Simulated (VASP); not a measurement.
# B2Ru (Pmmn) in VASP: further runs

Runs on B2Ru. Level: PBEsol. Tasks: single point.

All numbers are computed with VASP 6.6.1; they aren't measurements. Logs are shortened: lines on timing, memory, paths and dates and some standing lists are left out, and cuts for length are marked.

## (1) The cell of the first run

The structure is orthorhombic, space group Pmmn (No. 59). Conventional cell: a = 2.424 Å, b = 4.623 Å, c = 4.023 Å, α = 90.00°, β = 90.00°, γ = 90.00°. Within 2.3 Å of B (site symmetry m) lie 3 B at 1.71 to 1.82 Å and 4 Ru at 2.04 to 2.26 Å. Within 2.7 Å of Ru (site symmetry mm2) lie 8 B at 2.04 to 2.26 Å and 2 Ru at 2.42 Å.

## (2) Single point, PBEsol (strain -0.1500 x Voigt [1, 0, 0, 0, 0, 0])

INCAR reads:

```
  ALGO = Normal
  EDIFF = 1E-6
  ENCUT = 500
  GGA = PS
  GGA_COMPAT = False
  ISIF = 2
  ISMEAR = 0
  LASPH = True
  LCHARG = False
  LREAL = False
  LWAVE = False
  NBANDS = 29
  NELM = 120
  PREC = Accurate
  SIGMA = 0.15
```

KPOINTS reads:

```
k-points
0
Gamma
  16 10 12
```

POSCAR reads:

```
B2Ru
1.0
    2.4244322463      0.0000000000      0.0000000000
    0.0000000000      4.6230258710      0.0000000000
    0.0000000000      0.0000000000      4.0230446546
B Ru
4 2
Direct
    0.0000000000      0.8036906131      0.3625994588
    0.0000000000      0.1963093869      0.3625994588
    0.5000000000      0.3036906131      0.6374005412
    0.5000000000      0.6963093869      0.6374005412
    0.0000000000      0.0000000000      0.8487536211
    0.5000000000      0.5000000000      0.1512463789
```

Potentials or basis: VASP PAW PBE potentials, release 64 (B, Ru_pv).

Command:

```console
$ cat potpaw_PBE.64/B/POTCAR potpaw_PBE.64/Ru_pv/POTCAR > POTCAR
$ mpirun -np 1 vasp_std > vasp.out
```

OUTCAR:

```text
EDIFF = 1E-6
   ENCUT = 500
   GGA = PS
   ISIF = 2
   ISMEAR = 0
   LASPH = True
   LREAL = False
   NELM = 120
   PREC = Accurate

 ion  position               nearest neighbor table
   1  0.000  0.804  0.363-   4 1.71   4 1.71   2 1.82   6 2.04   6 2.04   5 2.16   5 2.26
   2  0.000  0.196  0.363-   3 1.71   3 1.71   1 1.82   6 2.04   6 2.04   5 2.16   5 2.26
   3  0.500  0.304  0.637-   2 1.71   2 1.71   4 1.82   5 2.04   5 2.04   6 2.16   6 2.26
   4  0.500  0.696  0.637-   1 1.71   1 1.71   3 1.82   5 2.04   5 2.04   6 2.16   6 2.26
   5  0.000  0.000  0.849-   3 2.04   4 2.04   3 2.04   4 2.04   1 2.16   2 2.16   1 2.26   2 2.26
                             6 2.88   6 2.88   6 2.88   6 2.88
   6  0.500  0.500  0.151-   1 2.04   2 2.04   1 2.04   2 2.04   3 2.16   4 2.16   3 2.26   4 2.26
                             5 2.88   5 2.88   5 2.88   5 2.88

  LATTYP: Found a simple orthorhombic cell.
 ALAT       =     2.4244322463
 B/A-ratio  =     1.6593759882
 C/A-ratio  =     1.9068488625

  Lattice vectors:

 A1 = (  -2.4244322463,   0.0000000000,   0.0000000000)
 A2 = (   0.0000000000,   0.0000000000,   4.0230446546)
 A3 = (   0.0000000000,   4.6230258710,   0.0000000000)

Analysis of symmetry for initial positions (statically):
=====================================================================
 Subroutine PRICEL returns:
 Original cell was already a primitive cell.

 Routine SETGRP: Setting up the symmetry group for a
 simple orthorhombic supercell.

 Subroutine GETGRP returns: Found  8 space group operations
 (whereof  4 operations were pure point group operations)
 out of a pool of  8 trial point group operations.

The static configuration has the point symmetry C_2v.
 The point group associated with its full space group is D_2h.

Analysis of symmetry for dynamics (positions and initial velocities):
=====================================================================
 Subroutine PRICEL returns:
 Original cell was already a primitive cell.

 Routine SETGRP: Setting up the symmetry group for a
 simple orthorhombic supercell.

 Subroutine GETGRP returns: Found  8 space group operations
 (whereof  4 operations were pure point group operations)
 out of a pool of  8 trial point group operations.

The dynamic configuration has the point symmetry C_2v.
 The point group associated with its full space group is D_2h.

 Subroutine INISYM returns: Found  8 space group operations
 (whereof  4 operations are pure point group operations),
 and found     1 'primitive' translations

----------------------------------------------------------------------------------------

                                     Primitive cell

  volume of cell :      45.0911

  direct lattice vectors                    reciprocal lattice vectors
     2.424432246  0.000000000  0.000000000     0.412467703  0.000000000  0.000000000
     0.000000000  4.623025871  0.000000000     0.000000000  0.216308545  0.000000000
     0.000000000  0.000000000  4.023044655     0.000000000  0.000000000  0.248567959

  length of vectors
     2.424432246  4.623025871  4.023044655     0.412467703  0.216308545  0.248567959

  position of ions in fractional coordinates (direct lattice)
     0.000000000  0.803690613  0.362599459
     0.000000000  0.196309387  0.362599459
     0.500000000  0.303690613  0.637400541
     0.500000000  0.696309387  0.637400541
     0.000000000  0.000000000  0.848753621
     0.500000000  0.500000000  0.151246379

  ion indices of the primitive-cell ions
   primitive index   ion index
                 1           1
                 2           2
                 3           3
                 4           4
                 5           5
                 6           6

----------------------------------------------------------------------------------------

 KPOINTS: k-points

Automatic generation of k-mesh.
 Grid dimensions read from file:
 generate k-points for:   16   10   12

 Generating k-lattice:

  Cartesian coordinates                     Fractional coordinates (reciprocal lattice)
     0.025779231  0.000000000  0.000000000     0.062500000  0.000000000  0.000000000
     0.000000000  0.021630855  0.000000000     0.000000000  0.100000000  0.000000000
     0.000000000  0.000000000  0.020713997     0.000000000  0.000000000  0.083333333

  Length of vectors
     0.025779231  0.021630855  0.020713997

  Shift w.r.t. Gamma in fractional coordinates (k-lattice)
     0.000000000  0.000000000  0.000000000

 Subroutine IBZKPT returns following result:
 ===========================================

 Found    378 irreducible k-points:

 Following reciprocal coordinates:
            Coordinates               Weight
  0.000000  0.000000  0.000000      1.000000
  0.062500  0.000000  0.000000      2.000000
  0.125000  0.000000  0.000000      2.000000
  0.187500  0.000000  0.000000      2.000000
  0.250000  0.000000  0.000000      2.000000
  0.312500  0.000000  0.000000      2.000000
[... 16 lines left out ...]
  0.250000  0.200000  0.000000      4.000000
  0.312500  0.200000  0.000000      4.000000
 [... further k-points ...]
   k-points           NKPTS =    378   k-points in BZ     NKDIM =    378   number of bands    NBANDS=     29
   number of dos      NEDOS =    301   number of ions     NIONS =      6
   total plane-waves  NPLWV =  19440
   dimension x,y,z NGX =    18 NGY =   36 NGZ =   30
   dimension x,y,z NGXF=    36 NGYF=   72 NGZF=   60
   ions per type =               4   2
   NGX,Y,Z   is equivalent  to a cutoff of  12.34, 12.95, 12.40 a.u.
   NGXF,Y,Z  is equivalent  to a cutoff of  24.69, 25.89, 24.79 a.u.
 SYSTEM =  unknown system
   PREC   = accura    normal or accurate (medium, high low for compatibility)
   ISTART =      0    job   : 0-new  1-cont  2-samecut
   ICHARG =      2    charge: 1-file 2-atom 10-const
   ISPIN  =      1    spin polarized calculation?
   LNONCOLLINEAR =      F non collinear calculations
   LSORBIT =      F    spin-orbit coupling
   LASPH  =      T    aspherical Exc in radial PAW
   ENCUT  =  500.0 eV  36.75 Ry    6.06 a.u.   4.42  8.43  7.33*2*pi/ulx,y,z
   NELM   =    120;   NELMIN=  2; NELMDL= -5     # of ELM steps
   EDIFF  = 0.1E-05   stopping-criterion for ELM
   LREAL  =      F    real-space projection
   EDIFFG = 0.1E-04   stopping-criterion for IOM
   NSW    =      0    number of steps for IOM
   IBRION =     -1    ionic relax: 0-MD 1-quasi-New 2-CG
   NFREE  =      0    steps in history (QN), initial steepest desc. (CG)
   ISIF   =      2    stress and relaxation
   ISYM   =      2    0-nonsym 1-usesym 2-fastsym
   POTIM  = 0.5000    time-step for ionic-motion
   TEBEG  =    0.0;   TEEND  =   0.0 temperature during run
   PSTRESS=    0.0 pullay stress
   NELECT =      40.0000    total number of electrons
   NUPDOWN=      -1.0000    fix difference up-down
   EMIN   =  10.00;   EMAX   =-10.00  energy-range for DOS
   EFERMI =   0.00;   METHOD = LEGACY
   ISMEAR =     0;   SIGMA  =   0.15  broadening in eV -4-tet -1-fermi 0-gaus
   EFERMI_NEDOS =   21; number of points for ismear=-14 and -15
   IALGO  =     38    algorithm
   IMIX   =      4    mixing-type and parameters
     AMIX     =   0.40;   BMIX     =  1.00
     AMIX_MAG =   1.60;   BMIX_MAG =  1.00
  volume/ion in A,a.u.               =       7.52        50.72
  Fermi-wavevector in a.u.,A,eV,Ry     =   1.573009  2.972555 33.665656  2.474356
  Thomas-Fermi vector in A             =   2.674357
   LORBIT       =      0    0 simple, 1 ext, 2 COOP (PROOUT), +10 PAW based schemes
   GGA     = PS    functional components
   LHFCALC =     F    Hartree Fock is set to
   AEXX    =    0.0000 exact exchange contribution
   IVDW    =     0    specifies the selected vdW correction
   LEPSILON=     F    determine dielectric tensor
   LRPA    =     F    only Hartree local field effects (RPA)
 non-spin polarized calculation
 Gauss-broadening in eV      SIGMA  =   0.15
  energy-cutoff  :      500.00
  volume of cell :       45.09
 maximum number of plane-waves:      1171
 NGX is ok and might be reduce to    18
   NGX =  9   NGY = 17   NGZ = 15

 number of electron      40.0000011 magnetization

 Free energy of the ion-electron system (eV)
  ---------------------------------------------------
  ext. energy  EPLUGINS =         0.00000000
  ---------------------------------------------------
  free energy    TOTEN  =       -47.38602231 eV

  energy without entropy =      -47.37260780  energy(sigma->0) =      -47.37931505

 E-fermi :  13.1940     XC(G=0): -14.2035

 val. band max:       13.1729637241   @ k =   0.0000   0.4000   0.4167
 cond. band min:      13.1947155149   @ k =   0.3750   0.0000   0.2500
 fundamental gap:      0.0217517908
 Fermi energy:        13.1939775099

 k-point     1 :       0.0000    0.0000    0.0000
  band No.  band energies     occupation
      1     -30.8804      2.00000
      2     -30.8620      2.00000
      3     -30.7970      2.00000
      4     -30.4943      2.00000
      5     -29.7910      2.00000
      6     -29.7263      2.00000
[... 21 lines left out ...]
     28      21.1786      0.00000
     29      22.4996      0.00000

 k-point     2 :       0.0625    0.0000    0.0000
  band No.  band energies     occupation
      1     -30.8696      2.00000
      2     -30.8547      2.00000
      3     -30.7912      2.00000
      4     -30.4906      2.00000
      5     -29.8501      2.00000
      6     -29.7872      2.00000
[... 21 lines left out ...]
     28      21.3068      0.00000
     29      22.0916      0.00000

 k-point     3 :       0.1250    0.0000    0.0000
  band No.  band energies     occupation
      1     -30.8381      2.00000
      2     -30.8338      2.00000
      3     -30.7749      2.00000
      4     -30.4803      2.00000
      5     -30.0160      2.00000
      6     -29.9587      2.00000
[... 638 lines left out ...]
      5     -30.5082      2.00000
      6     -30.4384      2.00000
[... 21 lines left out ...]
     28      21.2604      0.00000
     29      22.6479      0.00000

 k-point    24 :       0.3125    0.2000    0.0000
  band No.  band energies     occupation
      1     -30.8430      2.00000
      2     -30.8082      2.00000
      3     -30.7122      2.00000
      4     -30.7070      2.00000
      5     -30.5954      2.00000
      6     -30.4516      2.00000
[... 21 lines left out ...]
     28      21.7634      0.00000
     29      22.2397      0.00000

 [... further k-points ...]

------------------------ aborting loop because EDIFF is reached ----------------------------------------

  FORCE on cell =-STRESS in cart. coord.  units (eV):
  Direction    XX          YY          ZZ          XY          YZ          ZX
  --------------------------------------------------------------------------------------
  -------------------------------------------------------------------------------------
  Total       41.7786045     11.5365791      8.0595442      0.0000000      0.0000000      0.0000000
  in kB     1484.4763492    409.9174456    286.3715272      0.0000000      0.0000000      0.0000000
  external PRESSURE =     726.9217740 kB  Pullay stress =       0.0000000 kB

 VOLUME and BASIS-vectors are now :
 -----------------------------------------------------------------------------
  energy-cutoff  :      500.00
  volume of cell :       45.09
      direct lattice vectors                 reciprocal lattice vectors
     2.424432246  0.000000000  0.000000000     0.412467703  0.000000000  0.000000000
     0.000000000  4.623025871  0.000000000     0.000000000  0.216308545  0.000000000
     0.000000000  0.000000000  4.023044655     0.000000000  0.000000000  0.248567959

 POSITION                                       TOTAL-FORCE (eV/Angst)
 -----------------------------------------------------------------------------------
      0.00000      3.71548      1.45875        -0.000000      2.159928     -0.505612
      0.00000      0.90754      1.45875        -0.000000     -2.159928     -0.505612
      1.21222      1.40397      2.56429         0.000000      2.159928      0.505612
      1.21222      3.21906      2.56429        -0.000000     -2.159928      0.505612
      0.00000      0.00000      3.41457        -0.000000      0.000000      1.529574
      1.21222      2.31151      0.60847        -0.000000      0.000000     -1.529574
 -----------------------------------------------------------------------------------
    total drift:                                0.000000      0.000000      0.000000

  FREE ENERGIE OF THE ION-ELECTRON SYSTEM (eV)
  ---------------------------------------------------
  free  energy   TOTEN  =       -47.3860223133 eV

  energy  without entropy=      -47.3726077956  energy(sigma->0) =      -47.37931505
```

Run time: 4 min. Hardware: 1 thread of Oxide Virtual Turin-like, shared host; peak memory 0.41 GiB.

What came out:

```
Free energy            : -47.3860 eV
Pressure               : 72.7 GPa
Largest force          : 2.218 eV/Å
Band gap on the k mesh : zero (bands 20 and 21 overlap by 2.16 eV)
```

Forces in eV/Å, atoms in the order of the input:
```
B    0.000  2.160 -0.506
B    0.000 -2.160 -0.506
B    0.000  2.160  0.506
B    0.000 -2.160  0.506
Ru   0.000  0.000  1.530
Ru   0.000  0.000 -1.530
```

Levels at points of the mesh, in eV from the Fermi level:
```csv
k point,band 18,band 19,band 20,band 21,band 22,band 23
"(0.00, 0.00, 0.00)",-1.79,-0.75,-0.46,1.71,2.19,3.63
"(0.50, 0.00, 0.00)",-2.04,1.37,1.37,1.45,1.45,3.06
"(0.00, 0.50, 0.00)",-2.13,-1.15,-1.15,2.08,2.08,4.37
"(0.50, 0.50, 0.00)",-4.11,-0.34,-0.34,3.06,3.06,3.72
"(0.00, 0.00, 0.50)",-2.00,-1.48,-0.87,-0.79,-0.17,4.42
"(0.50, 0.00, 0.50)",-3.23,-0.60,-0.60,-0.56,-0.56,3.26
"(0.00, 0.50, 0.50)",-2.74,-0.50,-0.50,0.06,0.06,4.53
"(0.50, 0.50, 0.50)",-3.59,-2.56,-2.56,0.98,0.98,2.64
```

Caveat: the cell differs from its parent crystal (strain -0.1500 x Voigt [1, 0, 0, 0, 0, 0]); the stress differs along the axes, from 29 to 148 GPa; the PAW data sets were made with another functional, which shifts forces and pressure a little.

(Continued in part 2 of 2.)

The gap in the log of VASP goes by the Fermi energy; the results here count the filled bands.